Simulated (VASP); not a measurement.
# K3Li (Fm-3m) in VASP: further runs

The runs below take K3Li through single point, with PBEsol.

Program: VASP 6.6.1. These are calculated values, not measurements. Logs are shortened: lines on timing, memory, paths and dates and some standing lists are left out, and cuts for length are marked.

### Step 1. The cell of the first run

The structure is cubic, space group Fm-3m (No. 225). Conventional cell: a = 9.693 Å, b = 9.693 Å, c = 9.693 Å, α = 90.00°, β = 90.00°, γ = 90.00°. K (site symmetry -43m) has 10 K at 4.20 to 4.85 Å and 4 Li at 4.20 Å within 5.5 Å. K (site symmetry m-3m) has 8 K at 4.20 Å and 6 Li at 4.85 Å within 5.5 Å. Within 5.5 Å of Li (site symmetry m-3m) lie 14 K at 4.20 to 4.85 Å.

### Step 2. Single point, PBEsol

The input, INCAR:

```
SYSTEM = K3Li
PREC = Accurate ; ENCUT = 750
EDIFF = 1E-6 ; ISMEAR = 0
SIGMA = 0.25 ; LREAL = .FALSE.
LASPH = .TRUE. ; NELM = 120
ALGO = Normal ; ISIF = 2
LWAVE = .FALSE. ; LCHARG = .TRUE.
GGA = PS ; LELF = .TRUE.
LVHAR = .TRUE. ; NBANDS = 23
GGA_COMPAT = .FALSE.
```

The input, KPOINTS:

```
regular mesh
0
G
  5 5 5
  0 0 0
```

The input, POSCAR:

```
K3Li
1.0
    0.0000000000      4.8464850000      4.8464850000
    4.8464850000      0.0000000000      4.8464850000
    4.8464850000      4.8464850000      0.0000000000
K Li
3 1
Direct
    0.2500000000      0.2500000000      0.2500000000
    0.7500000000      0.7500000000      0.7500000000
    0.5000000000      0.5000000000      0.5000000000
    0.0000000000      0.0000000000      0.0000000000
```

Potentials or basis: VASP PAW PBE potentials, release 64 (K_sv, Li_sv).

On the command line:

```sh
$ cat potpaw_PBE.64/K_sv/POTCAR potpaw_PBE.64/Li_sv/POTCAR > POTCAR
$ mpirun -np 1 vasp_std > vasp.out
```

OUTCAR:

```text
SYSTEM = K3Li
   PREC = Accurate
   ENCUT = 750
   EDIFF = 1E-6
   ISMEAR = 0
   LREAL = .FALSE.
   LASPH = .TRUE.
   NELM = 120
   ISIF = 2
   GGA = PS

 ion  position               nearest neighbor table
   1  0.250  0.250  0.250-
   2  0.750  0.750  0.750-
   3  0.500  0.500  0.500-
   4  0.000  0.000  0.000-

  LATTYP: Found a face centered cubic cell.
 ALAT       =     9.6929700000

  Lattice vectors:

 A1 = (   0.0000000000,   4.8464850000,   4.8464850000)
 A2 = (   4.8464850000,   0.0000000000,   4.8464850000)
 A3 = (   4.8464850000,   4.8464850000,   0.0000000000)

Analysis of symmetry for initial positions (statically):
=====================================================================
 Subroutine PRICEL returns:
 Original cell was already a primitive cell.

 Routine SETGRP: Setting up the symmetry group for a
 face centered cubic supercell.

 Subroutine GETGRP returns: Found 48 space group operations
 (whereof 48 operations were pure point group operations)
 out of a pool of 48 trial point group operations.

The static configuration has the point symmetry O_h .

Analysis of symmetry for dynamics (positions and initial velocities):
=====================================================================
 Subroutine PRICEL returns:
 Original cell was already a primitive cell.

 Routine SETGRP: Setting up the symmetry group for a
 face centered cubic supercell.

 Subroutine GETGRP returns: Found 48 space group operations
 (whereof 48 operations were pure point group operations)
 out of a pool of 48 trial point group operations.

The dynamic configuration has the point symmetry O_h .

 Subroutine INISYM returns: Found 48 space group operations
 (whereof 48 operations are pure point group operations),
 and found     1 'primitive' translations

----------------------------------------------------------------------------------------

                                     Primitive cell

  volume of cell :     227.6725

  direct lattice vectors                    reciprocal lattice vectors
     0.000000000  4.846485000  4.846485000    -0.103167553  0.103167553  0.103167553
     4.846485000  0.000000000  4.846485000     0.103167553 -0.103167553  0.103167553
     4.846485000  4.846485000  0.000000000     0.103167553  0.103167553 -0.103167553

  length of vectors
     6.853964817  6.853964817  6.853964817     0.178691444  0.178691444  0.178691444

  position of ions in fractional coordinates (direct lattice)
     0.250000000  0.250000000  0.250000000
     0.750000000  0.750000000  0.750000000
     0.500000000  0.500000000  0.500000000
     0.000000000  0.000000000  0.000000000

  ion indices of the primitive-cell ions
   primitive index   ion index
                 1           1
                 2           2
                 3           3
                 4           4

----------------------------------------------------------------------------------------

 KPOINTS: regular mesh

Automatic generation of k-mesh.
 Grid dimensions read from file:
 generate k-points for:    5    5    5

 Generating k-lattice:

  Cartesian coordinates                     Fractional coordinates (reciprocal lattice)
    -0.020633511  0.020633511  0.020633511     0.200000000  0.000000000  0.000000000
     0.020633511 -0.020633511  0.020633511     0.000000000  0.200000000  0.000000000
     0.020633511  0.020633511 -0.020633511     0.000000000  0.000000000  0.200000000

  Length of vectors
     0.035738289  0.035738289  0.035738289

  Shift w.r.t. Gamma in fractional coordinates (k-lattice)
     0.000000000  0.000000000  0.000000000

 Subroutine IBZKPT returns following result:
 ===========================================

 Found     10 irreducible k-points:

 Following reciprocal coordinates:
            Coordinates               Weight
  0.000000  0.000000  0.000000      1.000000
  0.200000  0.000000  0.000000      8.000000
  0.400000  0.000000  0.000000      8.000000
  0.200000  0.200000  0.000000      6.000000
  0.400000  0.200000  0.000000     24.000000
 -0.400000  0.200000  0.000000     24.000000
 -0.200000  0.200000  0.000000     12.000000
  0.400000  0.400000  0.000000      6.000000
 -0.400000  0.400000  0.000000     12.000000
 -0.400000  0.400000  0.200000     24.000000
   k-points           NKPTS =     10   k-points in BZ     NKDIM =     10   number of bands    NBANDS=     23
   number of dos      NEDOS =    301   number of ions     NIONS =      4
   total plane-waves  NPLWV = 262144
   dimension x,y,z NGX =    64 NGY =   64 NGZ =   64
   dimension x,y,z NGXF=   128 NGYF=  128 NGZF=  128
   ions per type =               3   1
   NGX,Y,Z   is equivalent  to a cutoff of  15.52, 15.52, 15.52 a.u.
   NGXF,Y,Z  is equivalent  to a cutoff of  31.05, 31.05, 31.05 a.u.
 SYSTEM =  K3Li
   PREC   = accura    normal or accurate (medium, high low for compatibility)
   ISTART =      0    job   : 0-new  1-cont  2-samecut
   ICHARG =      2    charge: 1-file 2-atom 10-const
   ISPIN  =      1    spin polarized calculation?
   LNONCOLLINEAR =      F non collinear calculations
   LSORBIT =      F    spin-orbit coupling
   LASPH  =      T    aspherical Exc in radial PAW
   ENCUT  =  750.0 eV  55.12 Ry    7.42 a.u.  15.30 15.30 15.30*2*pi/ulx,y,z
   NELM   =    120;   NELMIN=  2; NELMDL= -5     # of ELM steps
   EDIFF  = 0.1E-05   stopping-criterion for ELM
   LREAL  =      F    real-space projection
   EDIFFG = 0.1E-04   stopping-criterion for IOM
   NSW    =      0    number of steps for IOM
   IBRION =     -1    ionic relax: 0-MD 1-quasi-New 2-CG
   NFREE  =      0    steps in history (QN), initial steepest desc. (CG)
   ISIF   =      2    stress and relaxation
   ISYM   =      2    0-nonsym 1-usesym 2-fastsym
   POTIM  = 0.5000    time-step for ionic-motion
   TEBEG  =    0.0;   TEEND  =   0.0 temperature during run
   PSTRESS=    0.0 pullay stress
   NELECT =      30.0000    total number of electrons
   NUPDOWN=      -1.0000    fix difference up-down
   EMIN   =  10.00;   EMAX   =-10.00  energy-range for DOS
   EFERMI =   0.00;   METHOD = LEGACY
   ISMEAR =     0;   SIGMA  =   0.25  broadening in eV -4-tet -1-fermi 0-gaus
   EFERMI_NEDOS =   21; number of points for ismear=-14 and -15
   IALGO  =     38    algorithm
   IMIX   =      4    mixing-type and parameters
     AMIX     =   0.40;   BMIX     =  1.00
     AMIX_MAG =   1.60;   BMIX_MAG =  1.00
  volume/ion in A,a.u.               =      56.92       384.10
  Fermi-wavevector in a.u.,A,eV,Ry     =   0.833064  1.574263  9.442384  0.693996
  Thomas-Fermi vector in A             =   1.946225
   LORBIT       =      0    0 simple, 1 ext, 2 COOP (PROOUT), +10 PAW based schemes
   GGA     = PS    functional components
   LHFCALC =     F    Hartree Fock is set to
   AEXX    =    0.0000 exact exchange contribution
   IVDW    =     0    specifies the selected vdW correction
   LEPSILON=     F    determine dielectric tensor
   LRPA    =     F    only Hartree local field effects (RPA)
 non-spin polarized calculation
 Gauss-broadening in eV      SIGMA  =   0.25
  energy-cutoff  :      750.00
  volume of cell :      227.67
 maximum number of plane-waves:     10777
 NGX is ok and might be reduce to    64
   NGX = 31   NGY = 31   NGZ = 31

 number of electron      30.0000004 magnetization

 Free energy of the ion-electron system (eV)
  ---------------------------------------------------
  ext. energy  EPLUGINS =         0.00000000
  ---------------------------------------------------
  free energy    TOTEN  =        -5.01253358 eV

  energy without entropy =       -4.92076164  energy(sigma->0) =       -4.96664761

 E-fermi :  -0.0217     XC(G=0):  -6.0158

 val. band max:       -0.1107697227   @ k =  -0.4000   0.4000   0.2000
 cond. band min:       0.1321453464   @ k =  -0.2000   0.2000   0.0000
 fundamental gap:      0.2429150691
 Fermi energy:        -0.0217444363

 k-point     1 :       0.0000    0.0000    0.0000
  band No.  band energies     occupation
      1     -47.1990      2.00000
      2     -32.0326      2.00000
      3     -31.7800      2.00000
      4     -31.7778      2.00000
      5     -15.5889      2.00000
      6     -15.5889      2.00000
[... 15 lines left out ...]
     22       2.1251      0.00000
     23       2.9103      0.00000

 k-point     2 :       0.2000    0.0000    0.0000
  band No.  band energies     occupation
      1     -47.1990      2.00000
      2     -32.0325      2.00000
      3     -31.7798      2.00000
      4     -31.7780      2.00000
      5     -15.5900      2.00000
      6     -15.5900      2.00000
[... 15 lines left out ...]
     22       2.3557      0.00000
     23       3.3063      0.00000

 k-point     3 :       0.4000    0.0000    0.0000
  band No.  band energies     occupation
      1     -47.1990      2.00000
      2     -32.0324      2.00000
      3     -31.7793      2.00000
      4     -31.7786      2.00000
      5     -15.5917      2.00000
      6     -15.5917      2.00000
[... 15 lines left out ...]
     22       2.8605      0.00000
     23       2.8605      0.00000

 k-point     4 :       0.2000    0.2000    0.0000
  band No.  band energies     occupation
      1     -47.1990      2.00000
      2     -32.0325      2.00000
      3     -31.7798      2.00000
      4     -31.7780      2.00000
      5     -15.5913      2.00000
      6     -15.5913      2.00000
[... 15 lines left out ...]
     22       2.6620      0.00000
     23       3.6542      0.00000

 k-point     5 :       0.4000    0.2000    0.0000
  band No.  band energies     occupation
      1     -47.1990      2.00000
      2     -32.0324      2.00000
      3     -31.7795      2.00000
      4     -31.7785      2.00000
      5     -15.5931      2.00000
      6     -15.5925      2.00000
[... 70 lines left out ...]
 k-point     8 :       0.4000    0.4000    0.0000
  band No.  band energies     occupation
      1     -47.1990      2.00000
      2     -32.0324      2.00000
      3     -31.7795      2.00000
      4     -31.7785      2.00000
      5     -15.5952      2.00000
      6     -15.5952      2.00000
[... 15 lines left out ...]
     22       3.4034      0.00000
     23       3.6899      0.00000

 k-point     9 :      -0.4000    0.4000    0.0000
  band No.  band energies     occupation
      1     -47.1990      2.00000
      2     -32.0323      2.00000
      3     -31.7793      2.00000
      4     -31.7788      2.00000
      5     -15.5951      2.00000
      6     -15.5944      2.00000
[... 15 lines left out ...]
     22       3.4577      0.00000
     23       3.5051      0.00000

 k-point    10 :      -0.4000    0.4000    0.2000
  band No.  band energies     occupation
      1     -47.1990      2.00000
      2     -32.0323      2.00000
      3     -31.7792      2.00000
      4     -31.7788      2.00000
      5     -15.5951      2.00000
      6     -15.5915      2.00000
[... 15 lines left out ...]
     22       3.4241      0.00000
     23       3.5316      0.00000

------------------------ aborting loop because EDIFF is reached ----------------------------------------

  FORCE on cell =-STRESS in cart. coord.  units (eV):
  Direction    XX          YY          ZZ          XY          YZ          ZX
  --------------------------------------------------------------------------------------
  -------------------------------------------------------------------------------------
  Total       -0.0965511     -0.0965511     -0.0965511      0.0000000      0.0000000     -0.0000000
  in kB       -0.6794495     -0.6794495     -0.6794495      0.0000000      0.0000000     -0.0000000
  external PRESSURE =      -0.6794495 kB  Pullay stress =       0.0000000 kB

 VOLUME and BASIS-vectors are now :
 -----------------------------------------------------------------------------
  energy-cutoff  :      750.00
  volume of cell :      227.67
      direct lattice vectors                 reciprocal lattice vectors
     0.000000000  4.846485000  4.846485000    -0.103167553  0.103167553  0.103167553
     4.846485000  0.000000000  4.846485000     0.103167553 -0.103167553  0.103167553
     4.846485000  4.846485000  0.000000000     0.103167553  0.103167553 -0.103167553

 POSITION                                       TOTAL-FORCE (eV/Angst)
 -----------------------------------------------------------------------------------
      2.42324      2.42324      2.42324        -0.000000     -0.000000      0.000000
      7.26973      7.26973      7.26973         0.000000      0.000000     -0.000000
      4.84649      4.84649      4.84649        -0.000000      0.000000     -0.000000
      0.00000      0.00000      0.00000        -0.000000      0.000000     -0.000000
 -----------------------------------------------------------------------------------
    total drift:                               -0.000000      0.000000     -0.000000

  FREE ENERGIE OF THE ION-ELECTRON SYSTEM (eV)
  ---------------------------------------------------
  free  energy   TOTEN  =        -5.0125335843 eV

  energy  without entropy=       -4.9207616387  energy(sigma->0) =       -4.96664761
```

Run time: 2 min. Hardware: 1 thread of Intel Xeon (Emerald Rapids), shared host; peak memory 0.59 GiB.

Results:

```
Free energy            : -5.0125 eV
Pressure               : -0.1 GPa
Band gap on the k mesh : zero (bands 15 and 16 overlap by 1.53 eV)
```

Caveat: so wide a smearing shifts energies and pressures; the PAW data sets were made with another functional, which shifts forces and pressure a little.

### Step 3. Single point, PBEsol

The input, INCAR:

```
SYSTEM = K3Li
ALGO     = Normal         ! electronic algorithm
EDIFF    = 1E-6           ! SCF threshold, eV
ENCUT    = 750            ! plane-wave cutoff, eV
GGA      = PS             ! functional
GGA_COMPAT= .False.      
ISIF     = 2              ! what is computed and relaxed
ISMEAR   = 0              ! smearing method
LASPH    = .True.         ! aspherical terms in the spheres
LCHARG   = .False.        ! write CHGCAR
LREAL    = .False.        ! projectors in reciprocal space
LWAVE    = .False.        ! write WAVECAR
NBANDS   = 23             ! bands
NELM     = 120            ! most SCF steps
PREC     = Accurate       ! precision mode
SIGMA    = 0.15           ! smearing width, eV
```

The input, KPOINTS:

```
k-points
0
Gamma
  5 5 5
  0 0 0
```

POSCAR is that of step 2.

Potentials or basis: VASP PAW PBE potentials, release 64 (K_sv, Li_sv).

On the command line:

```sh
$ cat potpaw_PBE.64/K_sv/POTCAR potpaw_PBE.64/Li_sv/POTCAR > POTCAR
$ mpirun -np 1 vasp_std > vasp.out
```

Run time: 2.2 min. Hardware: 1 thread of Intel Xeon (Emerald Rapids), shared host; peak memory 0.58 GiB.

Results (log left out):

```yaml
Free_energy: -4.9846 eV
Pressure: -0.1 GPa
Band_gap_on_the_k_mesh: zero (bands 15 and 16 overlap by 1.53 eV)
```

Levels at points of the mesh, in eV from the Fermi level:
```tsv
k point	band 13	band 14	band 15	band 16	band 17	band 18
(0.00, 0.00, 0.00)	-15.27	-2.38	1.27	1.27	1.27	2.10
```

Caveat: the PAW data sets were made with another functional, which shifts forces and pressure a little.

### Step 4. Single point, PBEsol

The input, INCAR:

```
PREC = Accurate
ENCUT = 750
EDIFF = 1E-6
ISMEAR = 0
SIGMA = 0.1
LREAL = F
LASPH = T
NELM = 120
ALGO = Normal
ISIF = 2
LWAVE = F
LCHARG = F
GGA = PS
NBANDS = 23
GGA_COMPAT = F
```

The input, KPOINTS:

```
regular mesh
0
Gamma
  5 5 5
```

POSCAR is that of step 3.

On the command line:

```sh
$ cat potpaw_PBE.64/K_sv/POTCAR potpaw_PBE.64/Li_sv/POTCAR > POTCAR
$ mpirun -np 1 vasp_std > vasp.out
```

Run time: 1.9 min. Hardware: 1 thread of Intel Xeon (Emerald Rapids), shared host; peak memory 0.58 GiB.

Results (log left out):

| Property | Result |
| --- | --- |
| Free energy | -4.9764 eV |
| Pressure | -0.1 GPa |
| Band gap on the k mesh | zero (bands 15 and 16 overlap by 1.53 eV) |

Levels at points of the mesh, in eV from the Fermi level:
```tsv
k point	band 13	band 14	band 15	band 16	band 17	band 18
(0.00, 0.00, 0.00)	-15.25	-2.35	1.30	1.30	1.30	2.13
```

Caveat: the PAW data sets were made with another functional, which shifts forces and pressure a little.

### Step 5. Single point, PBEsol

The input, INCAR:

```
SYSTEM = K3Li
ALGO = Normal
EDIFF = 1E-6
ENCUT = 750
GGA = PS
GGA_COMPAT = .False.
ISIF = 2
ISMEAR = 0
LASPH = .True.
LCHARG = .True.
LELF = .True.
LREAL = .False.
LVHAR = .True.
LWAVE = .False.
NBANDS = 23
NELM = 120
PREC = Accurate
SIGMA = 0.05
```

The input, KPOINTS:

```
k-points
0
Gamma
  5 5 5
  0 0 0
```

POSCAR is that of step 4.

On the command line:

```sh
$ cat potpaw_PBE.64/K_sv/POTCAR potpaw_PBE.64/Li_sv/POTCAR > POTCAR
$ mpirun -np 1 vasp_std > vasp.out
```

Run time: 1.9 min. Hardware: 1 thread of Intel Xeon (Emerald Rapids), shared host; peak memory 0.58 GiB.

The run converged. Its results:

| Property | Result |
| --- | --- |
| Free energy | -4.9696 eV |
| Pressure | -0.1 GPa |
| Band gap on the k mesh | zero (bands 15 and 16 overlap by 1.53 eV) |

Levels at points of the mesh, in eV from the Fermi level:
| k point | band 13 | band 14 | band 15 | band 16 | band 17 | band 18 |
| --- | --- | --- | --- | --- | --- | --- |
| (0.00, 0.00, 0.00) | -15.22 | -2.32 | 1.33 | 1.33 | 1.33 | 2.16 |

Caveat: the PAW data sets were made with another functional, which shifts forces and pressure a little.

### Step 6. Single point, PBEsol

The input, INCAR:

```
SYSTEM = K3Li
PREC = Accurate
ENCUT = 750
EDIFF = 1E-6
ISMEAR = 0
SIGMA = 0.025
LREAL = .False.
LASPH = .True.
NELM = 120
ALGO = Normal
ISIF = 2
LWAVE = .False.
LCHARG = .False.
GGA = PS
NBANDS = 23
GGA_COMPAT = .False.
```

The input, KPOINTS:

```
Automatic mesh
0
Gamma
  5 5 5
  0 0 0
```

POSCAR is that of step 5.

Potentials or basis: VASP PAW PBE potentials, release 64 (K_sv, Li_sv).

On the command line:

```sh
$ cat potpaw_PBE.64/K_sv/POTCAR potpaw_PBE.64/Li_sv/POTCAR > POTCAR
$ mpirun -np 1 vasp_std > vasp.out
```

It took 1.7 min on 1 thread of Intel Xeon (Emerald Rapids), shared host; peak memory 0.58 GiB.

The run converged. Its results:

* Free energy: -4.9668 eV
* Pressure: -0.1 GPa
* Band gap on the k mesh: zero (bands 15 and 16 overlap by 1.53 eV)

Levels at points of the mesh, in eV from the Fermi level:
```tsv
k point	band 11	band 12	band 13	band 14	band 15	band 16	band 17	band 18	band 19	band 20
(0.00, 0.00, 0.00)	-15.21	-15.21	-15.21	-2.31	1.34	1.34	1.34	2.16	2.16	2.23
```

Caveat: the PAW data sets were made with another functional, which shifts forces and pressure a little.

### Step 7. Summary

```tsv
smearing	gap on the mesh (eV)	pressure (GPa)
gaussian 0.25 eV	none	-0.1
gaussian 0.15 eV	none	-0.1
gaussian 0.1 eV	none	-0.1
gaussian 0.05 eV	none	-0.1
gaussian 0.025 eV	none	-0.1
```

Alike in all rows: task single point; level PBEsol; potentials or basis VASP PAW PBE potentials, release 64 (K_sv, Li_sv); no spin polarisation; cell as given; k mesh 5 × 5 × 5; cutoff (eV) 750.

Caveats: the PAW data sets were made with another functional, which shifts forces and pressure a little; so wide a smearing shifts energies and pressures (at least some runs).

Absolute energies hang on the potentials; compare differences alone.

The gap in the log of VASP goes by the Fermi energy; the results here count the filled bands.